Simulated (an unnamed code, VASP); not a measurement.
**HfS2: VASP beside the unnamed code**

One calculation is typed for both programs; each brings its own data sets. How far apart do they land? The cell is taken from a series of runs on this material, whose earlier steps may have relaxed, scaled, displaced or heated it; both programs get it as it stands.

Method: plane waves, with VASP 6.6.1 beside it; PBE with D3(BJ), in the unnamed code.

## Step 1: The structure

The structure is trigonal, space group P-3m1 (No. 164). The conventional cell has a = 3.534 Å, b = 3.534 Å, c = 5.808 Å, α = 90.00°, β = 90.00°, γ = 120.00°. S has 3 Hf at 2.53 Å nearest. Nearest to Hf lie 6 S at 2.53 Å. Farther neighbours and most contacts between anions are not listed.

## Step 2: VASP: zone-centre phonons, PBE with D3(BJ)

Second derivatives magnify differences that forces hide, and they need a tight electronic threshold.

Lines of VASP's logs that name or quote its potential files are left out.

Input file INCAR:

```
SYSTEM = HfS2
PREC = Accurate
ENCUT = 500
EDIFF = 1E-08
NELM = 120
ISMEAR = 0
SIGMA = 0.01
LREAL = .FALSE.
ALGO = Normal
GGA = PE
IVDW = 12
NBANDS = 17
LASPH = .TRUE.
LORBIT = 11
LWAVE = .FALSE.
LCHARG = .FALSE.
ISIF = 2
IBRION = 6
NFREE = 2
POTIM = 0.015
NSW = 1
GGA_COMPAT = .FALSE.
EFERMI = MIDGAP
KPAR = 2
```

Input file POSCAR:

```
HfS2
1.0
    3.5335633066      0.0000000000      0.0000000000
   -1.7667816533      3.0601555894      0.0000000000
    0.0000000000      0.0000000000      5.8075292088
S Hf
2 1
Direct
    0.6666666667      0.3333333333      0.7436729289
    0.3333333333      0.6666666667      0.2563270711
    0.0000000000      0.0000000000      0.0000000000
```

Input file KPOINTS:

```
Automatic mesh
0
Gamma
12 12 8
0 0 0
```

Potentials, in the order of the species: S and Hf_pv (PBE family, release 64).

Started as:

```bash
$ mpirun -np 2 vasp_std
```

Numbers of over 12 decimals in the logs are rounded to 6 here.

Log:

```text
[banner, memory and clock lines left out]
running    2 mpi-ranks, on    1 nodes
 distrk:  each k-point on    1 cores,    2 groups
 distr:  one band on    1 cores,    1 groups

 POSCAR found type information on POSCAR S Hf
 POSCAR found :  2 types and       3 ions
 LDA part: xc-table for (Slater+PW92), standard interpolation
 POSCAR, INCAR and KPOINTS ok, starting setup
 FFT: planning ... GRIDC
 FFT: planning ... GRID_SOFT
 FFT: planning ... GRID
 WAVECAR not read
 entering main loop
       N       E                     dE             d eps       ncg     rms          rms(c)
DAV:   1     0.894598137911E+02    0.89460E+02   -0.10865E+04  4454   0.113E+03
DAV:   2    -0.195188873142E+02   -0.10898E+03   -0.10628E+03  5859   0.240E+02
DAV:   3    -0.243980265483E+02   -0.48791E+01   -0.48652E+01  5981   0.448E+01
DAV:   4    -0.244528975258E+02   -0.54871E-01   -0.54841E-01  6230   0.550E+00
DAV:   5    -0.244539582498E+02   -0.10607E-02   -0.10605E-02  6247   0.714E-01    0.526E+01
DAV:   6    -0.229043663063E+02    0.15496E+01   -0.43812E+00  5204   0.102E+01    0.385E+01
DAV:   7    -0.228643186964E+02    0.40048E-01   -0.16917E+00  5938   0.761E+00    0.313E+00
DAV:   8    -0.228080507809E+02    0.56268E-01   -0.23674E-01  5377   0.295E+00    0.197E+00
DAV:   9    -0.228036552279E+02    0.43956E-02   -0.35198E-02  5853   0.107E+00    0.574E-01
DAV:  10    -0.228038382343E+02   -0.18301E-03   -0.29816E-03  5609   0.309E-01    0.325E-01
DAV:  11    -0.228039234075E+02   -0.85173E-04   -0.36246E-04  5799   0.119E-01    0.321E-01
DAV:  12    -0.228038881196E+02    0.35288E-04   -0.11565E-04  5303   0.597E-02    0.474E-02
DAV:  13    -0.228038895017E+02   -0.13820E-05   -0.96454E-06  6206   0.189E-02    0.411E-03
DAV:  14    -0.228038897986E+02   -0.29692E-06   -0.69611E-07  5725   0.520E-03    0.249E-03
DAV:  15    -0.228038898417E+02   -0.43097E-07   -0.61004E-08  5983   0.147E-03    0.243E-03
DAV:  16    -0.228038898680E+02   -0.26306E-07   -0.28532E-08  4996   0.953E-04    0.125E-03
DAV:  17    -0.228038898546E+02    0.13380E-07   -0.10918E-09  3069   0.200E-04    0.935E-04
DAV:  18    -0.228038898555E+02   -0.86379E-09   -0.63325E-10  2710   0.161E-04
   1 F= -.23863690E+02 E0= -.23863690E+02  d E =0.000000E+00
[... from here on, the cycles between the ionic steps are left out ...]
   2 F= -.23863140E+02 E0= -.23863140E+02  d E =0.000000E+00
   3 F= -.23863140E+02 E0= -.23863140E+02  d E =0.000000E+00
   4 F= -.23863447E+02 E0= -.23863447E+02  d E =0.000000E+00
   5 F= -.23861390E+02 E0= -.23861390E+02  d E =0.000000E+00
   6 F= -.23863239E+02 E0= -.23863239E+02  d E =0.000000E+00
   7 F= -.23863239E+02 E0= -.23863239E+02  d E =0.000000E+00
   8 F= -.23861703E+02 E0= -.23861703E+02  d E =0.000000E+00
 Finite differences progress:
  Degree of freedom:   4/  4
  Displacement:        1/  2
  Total:               7/  8
 bond charge predicted
       N       E                     dE             d eps       ncg     rms          rms(c)
DAV:   1    -0.227891210587E+02    0.12780E-01   -0.26282E+00  4462   0.126E+01    0.103E+00
DAV:   2    -0.228020020334E+02   -0.12881E-01   -0.15088E-01  5406   0.269E+00    0.457E-01
DAV:   3    -0.228020039862E+02   -0.19529E-05   -0.22002E-03  5936   0.391E-01    0.252E-01
DAV:   4    -0.228019093655E+02    0.94621E-04   -0.33881E-04  6280   0.108E-01    0.136E-01
DAV:   5    -0.228018996139E+02    0.97516E-05   -0.95182E-05  5593   0.700E-02    0.677E-02
DAV:   6    -0.228019009159E+02   -0.13020E-05   -0.86590E-06  6016   0.203E-02    0.372E-02
DAV:   7    -0.228019018270E+02   -0.91110E-06   -0.86755E-06  4901   0.152E-02    0.190E-02
DAV:   8    -0.228019013993E+02    0.42769E-06   -0.15460E-06  4898   0.700E-03    0.703E-03
DAV:   9    -0.228019014180E+02   -0.18692E-07   -0.26079E-07  5861   0.277E-03    0.275E-03
DAV:  10    -0.228019014242E+02   -0.62028E-08   -0.83053E-09  3163   0.650E-04
   9 F= -.23861703E+02 E0= -.23861703E+02  d E =0.000000E+00
 Finite differences progress:
  Degree of freedom:   4/  4
  Displacement:        2/  2
  Total:               8/  8
```

OUTCAR, selected parts (step 2):

```text
ion  position               nearest neighbor table
   1  0.667  0.333  0.744-   3 2.53   3 2.53   3 2.53
   2  0.333  0.667  0.256-   3 2.53   3 2.53   3 2.53
   3  0.000  0.000  0.000-   1 2.53   2 2.53   1 2.53   2 2.53   1 2.53   2 2.53

  LATTYP: Found a hexagonal cell.
 ALAT       =     3.5335633066
 C/A-ratio  =     1.6435333698

 Subroutine GETGRP returns: Found 12 space group operations
 (whereof 12 operations were pure point group operations)

The static configuration has the point symmetry D_3d.

 Found    131 irreducible k-points:

   k-points           NKPTS =    131   k-points in BZ     NKDIM =    131   number of bands    NBANDS=     17

   dimension x,y,z NGX =    28 NGY =   28 NGZ =   42
   dimension x,y,z NGXF=    56 NGYF=   56 NGZF=   84

   ENCUT  =  500.0 eV  36.75 Ry    6.06 a.u.   6.44  6.44 10.59*2*pi/ulx,y,z

   NELECT =      22.0000    total number of electrons

 k-points in reciprocal lattice and weights: Automatic mesh
   0.00000000  0.00000000  0.00000000       0.001
   0.08333333  0.00000000  0.00000000       0.005
   0.16666667  0.00000000  0.00000000       0.005
   0.25000000  0.00000000  0.00000000       0.005
   0.33333333  0.00000000  0.00000000       0.005
   0.41666667  0.00000000  0.00000000       0.005
   0.50000000  0.00000000  0.00000000       0.003
   0.08333333  0.08333333  0.00000000       0.005
   0.16666667  0.08333333  0.00000000       0.010
[...]
0.33333333  0.25000000  0.50000000       0.010
   0.33333333  0.33333333  0.50000000       0.002

 Edisp (eV)   -1.05980

 average (electrostatic) potential at core
       1 -86.7081       2 -86.6360       3 -38.4551

 E-fermi :   4.3299

 k-point     1 :       0.0000    0.0000    0.0000
  band No.  band energies     occupation
    ...
      7       1.2618      2.00000
      8       1.2618      2.00000
      9       3.9394      2.00000
     10       3.9605      2.00000
     11       3.9605      2.00000
     12       5.9674      0.00000
     13       5.9674      0.00000
     14       6.2714      0.00000
     15       9.2022      0.00000
     16       9.2022      0.00000
    ...

 k-point     2 :       0.0833    0.0000    0.0000
  band No.  band energies     occupation
    ...
      7       1.1325      2.00000
      8       1.3044      2.00000
      9       3.3830      2.00000
     10       3.7321      2.00000
     11       3.9392      2.00000
     12       5.9541      0.00000
     13       6.2278      0.00000
     14       6.4215      0.00000
     15       8.9692      0.00000
     16       9.2111      0.00000
    ...

 k-point     3 :       0.1667    0.0000    0.0000
  band No.  band energies     occupation
    ...
      7       0.8678      2.00000
      8       1.4081      2.00000
      9       2.2440      2.00000
     10       3.2994      2.00000
     11       3.7710      2.00000
     12       5.7133      0.00000
     13       6.7381      0.00000
     14       6.8097      0.00000
     15       9.0698      0.00000
     16       9.3223      0.00000
    ...

 Edisp (eV)   -1.05980

  Total       1.17920     1.17920    -0.22026     0.00000     0.00000    -0.00000
  in kB      30.08502    30.08502    -5.61955     0.00000     0.00000    -0.00000
  external pressure =       18.18 kB  Pullay stress =        0.00 kB

  energy-cutoff  :      500.00
  volume of cell :       62.80
      direct lattice vectors                 reciprocal lattice vectors
     3.533563307  0.000000000  0.000000000     0.283000448  0.163390385  0.000000000
    -1.766781653  3.060155589  0.000000000     0.000000000  0.326780770  0.000000000
     0.000000000  0.000000000  5.807529209     0.000000000  0.000000000  0.172190266

 POSITION                                       TOTAL-FORCE (eV/Angst)
 -----------------------------------------------------------------------------------
      1.76678      1.02005      4.31890         0.000000     -0.000000     -0.064994
     -0.00000      2.04010      1.48863         0.000000     -0.000000     -0.199964
      0.00000      0.00000     -0.01500        -0.000000      0.000000      0.264957
 -----------------------------------------------------------------------------------
    total drift:                                0.000001      0.000000      0.000060

  FREE ENERGIE OF THE ION-ELECTRON SYSTEM (eV)
  ---------------------------------------------------
  free  energy   TOTEN  =       -23.8617032776 eV

  energy  without entropy=      -23.8617032776  energy(sigma->0) =      -23.86170328

 Eigenvectors and eigenvalues of the dynamical matrix
 ----------------------------------------------------

   1 f  =   10.244258 THz    64.366574 2PiTHz  341.711678 cm-1    42.366829 meV
             X         Y         Z           dx          dy          dz
      1.766782  1.020052  4.318902     0.000000   -0.000000   -0.707107
     -0.000000  2.040104  1.488627     0.000000    0.000000    0.707107
      0.000000  0.000000  0.000000     0.000000    0.000000    0.000000

   2 f  =    9.564171 THz    60.093461 2PiTHz  319.026418 cm-1    39.554217 meV
             X         Y         Z           dx          dy          dz
      1.766782  1.020052  4.318902     0.000000   -0.000000   -0.606472
     -0.000000  2.040104  1.488627     0.000000   -0.000000   -0.606472
      0.000000  0.000000  0.000000    -0.000000    0.000000    0.514183

   3 f  =    7.706795 THz    48.423224 2PiTHz  257.071025 cm-1    31.872731 meV
             X         Y         Z           dx          dy          dz
      1.766782  1.020052  4.318902    -0.000026    0.707107   -0.000000
     -0.000000  2.040104  1.488627     0.000026   -0.707107    0.000000
      0.000000  0.000000  0.000000     0.000000    0.000000    0.000000

   4 f  =    7.706795 THz    48.423224 2PiTHz  257.071025 cm-1    31.872731 meV
             X         Y         Z           dx          dy          dz
      1.766782  1.020052  4.318902    -0.707107   -0.000026    0.000000
     -0.000000  2.040104  1.488627     0.707107    0.000026   -0.000000
      0.000000  0.000000  0.000000    -0.000000   -0.000000    0.000000

   5 f  =    4.550956 THz    28.594498 2PiTHz  151.803544 cm-1    18.821232 meV
             X         Y         Z           dx          dy          dz
      1.766782  1.020052  4.318902    -0.000000   -0.606160   -0.000000
     -0.000000  2.040104  1.488627    -0.000000   -0.606160   -0.000000
      0.000000  0.000000  0.000000    -0.000000    0.514918   -0.000000

   6 f  =    4.550956 THz    28.594498 2PiTHz  151.803544 cm-1    18.821232 meV
             X         Y         Z           dx          dy          dz
      1.766782  1.020052  4.318902    -0.606160    0.000000   -0.000000
     -0.000000  2.040104  1.488627    -0.606160    0.000000   -0.000000
      0.000000  0.000000  0.000000     0.514918    0.000000    0.000000

   7 f/i=    0.000596 THz     0.003744 2PiTHz    0.019878 cm-1     0.002465 meV
             X         Y         Z           dx          dy          dz
      1.766782  1.020052  4.318902    -0.000000   -0.000000    0.363582
     -0.000000  2.040104  1.488627    -0.000000   -0.000000    0.363582
      0.000000  0.000000  0.000000    -0.000000   -0.000000    0.857681

   8 f/i=    0.004185 THz     0.026294 2PiTHz    0.139593 cm-1     0.017307 meV
             X         Y         Z           dx          dy          dz
      1.766782  1.020052  4.318902    -0.363687   -0.017374   -0.000000
     -0.000000  2.040104  1.488627    -0.363687   -0.017374   -0.000000
      0.000000  0.000000  0.000000    -0.856263   -0.040905   -0.000000

   9 f/i=    0.004185 THz     0.026294 2PiTHz    0.139593 cm-1     0.017307 meV
             X         Y         Z           dx          dy          dz
      1.766782  1.020052  4.318902    -0.017374    0.363687    0.000000
     -0.000000  2.040104  1.488627    -0.017374    0.363687    0.000000
      0.000000  0.000000  0.000000    -0.040905    0.856263    0.000000

 ELASTIC MODULI CONTR FROM IONIC RELAXATION (kBar)
 Direction    XX          YY          ZZ          XY          YZ          ZX
 --------------------------------------------------------------------------------
 XX        -484.0126   -291.9421   -674.5731     -0.0000    276.0208      0.0000
 YY        -291.9421   -484.0126   -674.5731      0.0000   -276.0208     -0.0000
 ZZ        -674.5731   -674.5731  -1172.8750     -0.0000     -0.0000      0.0000
 XY          -0.0000      0.0000     -0.0000    -96.0353      0.0000    276.0205
 YZ         276.0208   -276.0208     -0.0000      0.0000   -793.3281     -0.0000
 ZX           0.0000     -0.0000      0.0000    276.0205     -0.0000   -793.3264
 --------------------------------------------------------------------------------

 total charge
# of ion       s       p       d       tot
------------------------------------------
    1        1.346   2.431   0.000   3.776
    2        1.346   2.431   0.000   3.776
    3        0.316   6.558   1.491   8.365
--------------------------------------------------
tot          3.008  11.419   1.491  15.918

[... 3 further parts left out ...]
```

The last energy, forces, stress and levels in OUTCAR belong to the last displaced cell, not to the cell of POSCAR. Harder data sets than Hf_pv exist (the GW ones), and pressures, volumes and forces can shift noticeably with them.

Levels, forces or a CONTCAR printed for this step are those of its last displaced cell, not of the structure at rest.

(Part 1 of 2 ends here.)

[Lines on the potential files, build, host, timing and source positions are cut from VASP's logs without a mark.]

[Logs are printed without paths, hosts, clocks, repeated set-up lines and the standing remarks that a program may print on its own settings, such as how far it seeks lower states.]

[Hosts, paths, dates, database ids (printed as entryN), source tags and the programs' standing remarks are cut or masked in the printed files.]

[VASP runs that did not converge can be left out without a line of their own.]
